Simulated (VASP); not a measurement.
# Y3Mg (Pm-3m) in VASP: single point with PBEsol

Aim: the single point of Y3Mg with PBEsol.

Program: VASP 6.6.1. These are calculated values, not measurements. Logs are shortened: lines on timing, memory, paths and dates and some standing lists are left out, and cuts for length are marked.

### 1 The cell of the first run

Symmetry: Pm-3m, No. 221, cubic system. Conventional cell: a = 4.855 Å, b = 4.855 Å, c = 4.855 Å, α = 90.00°, β = 90.00°, γ = 90.00°. Within 4.5 Å of Y (site symmetry 4/mmm) lie 8 Y at 3.43 Å and 4 Mg at 3.43 Å. Mg (site symmetry m-3m) has 12 Y at 3.43 Å within 4.5 Å.

### 2 Single point, PBEsol

Input file INCAR:

```
PREC = Accurate
ENCUT = 600
EDIFF = 1E-6
ISMEAR = 1
SIGMA = 0.1
LREAL = F
LASPH = T
NELM = 120
ALGO = Normal
ISIF = 2
LWAVE = F
LCHARG = F
GGA = PS
NBANDS = 26
GGA_COMPAT = F
```

Input file KPOINTS:

```
Automatic mesh
0
Gamma
  4 4 4
```

Input file POSCAR:

```
Y3Mg
1.0
    4.8553632947      0.0000000000      0.0000000000
    0.0000000000      4.8553632947      0.0000000000
    0.0000000000      0.0000000000      4.8553632947
Y Mg
3 1
Direct
    0.5000000000      0.5000000000      0.0000000000
    0.0000000000      0.5000000000      0.5000000000
    0.5000000000      0.0000000000      0.5000000000
    0.0000000000      0.0000000000      0.0000000000
```

Potentials or basis: VASP PAW PBE potentials, release 64 (Y_sv, Mg).

Launch:

```
$ cat potpaw_PBE.64/Y_sv/POTCAR potpaw_PBE.64/Mg/POTCAR > POTCAR
$ mpirun -np 1 vasp_std > vasp.out
```

OUTCAR:

```text
PREC = Accurate
   ENCUT = 600
   EDIFF = 1E-6
   ISMEAR = 1
   LREAL = F
   LASPH = T
   NELM = 120
   ISIF = 2
   GGA = PS

 ion  position               nearest neighbor table
   1  0.500  0.500  0.000-   2 3.43   3 3.43   4 3.43   2 3.43   3 3.43   3 3.43   4 3.43   3 3.43
                             2 3.43   4 3.43   2 3.43   4 3.43
   2  0.000  0.500  0.500-   1 3.43   3 3.43   4 3.43   1 3.43   4 3.43   3 3.43   4 3.43   4 3.43
                             1 3.43   3 3.43   1 3.43   3 3.43
   3  0.500  0.000  0.500-   1 3.43   2 3.43   4 3.43   1 3.43   4 3.43   1 3.43   2 3.43   1 3.43
                             2 3.43   4 3.43   4 3.43   2 3.43
   4  0.000  0.000  0.000-   1 3.43   2 3.43   3 3.43   2 3.43   3 3.43   1 3.43   2 3.43   2 3.43
                             1 3.43   3 3.43   3 3.43   1 3.43

  LATTYP: Found a simple cubic cell.
 ALAT       =     4.8553632947

  Lattice vectors:

 A1 = (   4.8553632947,   0.0000000000,   0.0000000000)
 A2 = (   0.0000000000,   4.8553632947,   0.0000000000)
 A3 = (   0.0000000000,   0.0000000000,   4.8553632947)

Analysis of symmetry for initial positions (statically):
=====================================================================
 Subroutine PRICEL returns:
 Original cell was already a primitive cell.

 Routine SETGRP: Setting up the symmetry group for a
 simple cubic supercell.

 Subroutine GETGRP returns: Found 48 space group operations
 (whereof 48 operations were pure point group operations)
 out of a pool of 48 trial point group operations.

The static configuration has the point symmetry O_h .

Analysis of symmetry for dynamics (positions and initial velocities):
=====================================================================
 Subroutine PRICEL returns:
 Original cell was already a primitive cell.

 Routine SETGRP: Setting up the symmetry group for a
 simple cubic supercell.

 Subroutine GETGRP returns: Found 48 space group operations
 (whereof 48 operations were pure point group operations)
 out of a pool of 48 trial point group operations.

The dynamic configuration has the point symmetry O_h .

 Subroutine INISYM returns: Found 48 space group operations
 (whereof 48 operations are pure point group operations),
 and found     1 'primitive' translations

----------------------------------------------------------------------------------------

                                     Primitive cell

  volume of cell :     114.4630

  direct lattice vectors                    reciprocal lattice vectors
[... 79 lines left out ...]
   NSW    =      0    number of steps for IOM
   IBRION =     -1    ionic relax: 0-MD 1-quasi-New 2-CG
   NFREE  =      0    steps in history (QN), initial steepest desc. (CG)
   ISIF   =      2    stress and relaxation
   ISYM   =      2    0-nonsym 1-usesym 2-fastsym
   POTIM  = 0.5000    time-step for ionic-motion
   TEBEG  =    0.0;   TEEND  =   0.0 temperature during run
   PSTRESS=    0.0 pullay stress
   NELECT =      35.0000    total number of electrons
   NUPDOWN=      -1.0000    fix difference up-down
   EMIN   =  10.00;   EMAX   =-10.00  energy-range for DOS
   EFERMI =   0.00;   METHOD = LEGACY
   ISMEAR =     1;   SIGMA  =   0.10  broadening in eV -4-tet -1-fermi 0-gaus
   EFERMI_NEDOS =   21; number of points for ismear=-14 and -15
   IALGO  =     38    algorithm
   IMIX   =      4    mixing-type and parameters
     AMIX     =   0.40;   BMIX     =  1.00
     AMIX_MAG =   1.60;   BMIX_MAG =  1.00
  volume/ion in A,a.u.               =      28.62       193.11
  Fermi-wavevector in a.u.,A,eV,Ry     =   1.102916  2.084209 16.550450  1.216424
  Thomas-Fermi vector in A             =   2.239366
   LORBIT       =      0    0 simple, 1 ext, 2 COOP (PROOUT), +10 PAW based schemes
   GGA     = PS    functional components
   LHFCALC =     F    Hartree Fock is set to
   AEXX    =    0.0000 exact exchange contribution
   IVDW    =     0    specifies the selected vdW correction
   LEPSILON=     F    determine dielectric tensor
   LRPA    =     F    only Hartree local field effects (RPA)
 non-spin polarized calculation
 Methfessel and Paxton  Order N= 1 SIGMA  =   0.10
  energy-cutoff  :      600.00
  volume of cell :      114.46
 maximum number of plane-waves:      3887
 NGX is ok and might be reduce to    40
   NGX = 19   NGY = 19   NGZ = 19

 number of electron      35.0000000 magnetization

 Free energy of the ion-electron system (eV)
  ---------------------------------------------------
  ext. energy  EPLUGINS =         0.00000000
  ---------------------------------------------------
  free energy    TOTEN  =       -22.19921097 eV

  energy without entropy =      -22.19863219  energy(sigma->0) =      -22.19901804

 E-fermi :   2.9563     XC(G=0):  -9.5648

 val. band max:        2.9523114018   @ k =   0.5000   0.5000   0.2500
 cond. band min:       3.0711312731   @ k =   0.5000   0.0000   0.0000
 fundamental gap:      0.1188198713
 Fermi energy:         2.9563405218

 k-point     1 :       0.0000    0.0000    0.0000
  band No.  band energies     occupation
      1     -39.4829      2.00000
      2     -39.3711      2.00000
      3     -39.3711      2.00000
      4     -19.7569      2.00000
      5     -19.7569      2.00000
      6     -19.7569      2.00000
[... 279 lines left out ...]
     25       5.7087      0.00000
     26       5.7087      0.00000

------------------------ aborting loop because EDIFF is reached ----------------------------------------

  FORCE on cell =-STRESS in cart. coord.  units (eV):
  Direction    XX          YY          ZZ          XY          YZ          ZX
  --------------------------------------------------------------------------------------
  -------------------------------------------------------------------------------------
  Total        0.0105271      0.0105271      0.0105271      0.0000000      0.0000000      0.0000000
  in kB        0.1473516      0.1473516      0.1473516      0.0000000      0.0000000      0.0000000
  external PRESSURE =       0.1473516 kB  Pullay stress =       0.0000000 kB

 VOLUME and BASIS-vectors are now :
 -----------------------------------------------------------------------------
  energy-cutoff  :      600.00
  volume of cell :      114.46
      direct lattice vectors                 reciprocal lattice vectors
     4.855363295  0.000000000  0.000000000     0.205957812  0.000000000  0.000000000
     0.000000000  4.855363295  0.000000000     0.000000000  0.205957812  0.000000000
     0.000000000  0.000000000  4.855363295     0.000000000  0.000000000  0.205957812

 POSITION                                       TOTAL-FORCE (eV/Angst)
 -----------------------------------------------------------------------------------
      2.42768      2.42768      0.00000         0.000000      0.000000      0.000000
      0.00000      2.42768      2.42768         0.000000      0.000000      0.000000
      2.42768      0.00000      2.42768         0.000000      0.000000      0.000000
      0.00000      0.00000      0.00000         0.000000      0.000000      0.000000
 -----------------------------------------------------------------------------------
    total drift:                               -0.000000     -0.000000     -0.000000

  FREE ENERGIE OF THE ION-ELECTRON SYSTEM (eV)
  ---------------------------------------------------
  free  energy   TOTEN  =       -22.1992109703 eV

  energy  without entropy=      -22.1986321891  energy(sigma->0) =      -22.19901804
```

It took 41 s on 1 thread of Intel Xeon 8481C, shared host; peak memory 0.26 GiB.

What came out:

| Quantity | Value |
| --- | --- |
| Free energy | -22.1992 eV |
| Pressure | 0.0 GPa |
| Band gap on the k mesh | zero (an odd number of electrons rules out a gap without spin polarisation) |

Levels at points of the mesh, in eV from the Fermi level:
```
           k point  band 14  band 15  band 16  band 17  band 18  band 19  band 20  band 21
(0.00, 0.00, 0.00)    -2.29    -0.88    -0.88    -0.38    -0.38    -0.38     1.78     1.78
(0.50, 0.00, 0.00)    -3.17    -1.09    -0.12    -0.12     0.11     0.51     1.24     1.24
(0.50, 0.50, 0.00)    -1.87    -1.87    -0.99    -0.30     0.45     0.61     0.61     1.44
(0.50, 0.50, 0.50)    -1.46    -1.46    -1.46     0.22     0.22     0.22     1.12     1.76
```

Caveat: the PAW data sets were made with another functional, which shifts forces and pressure a little.

The gap in the log of VASP goes by the Fermi energy; the results here count the filled bands.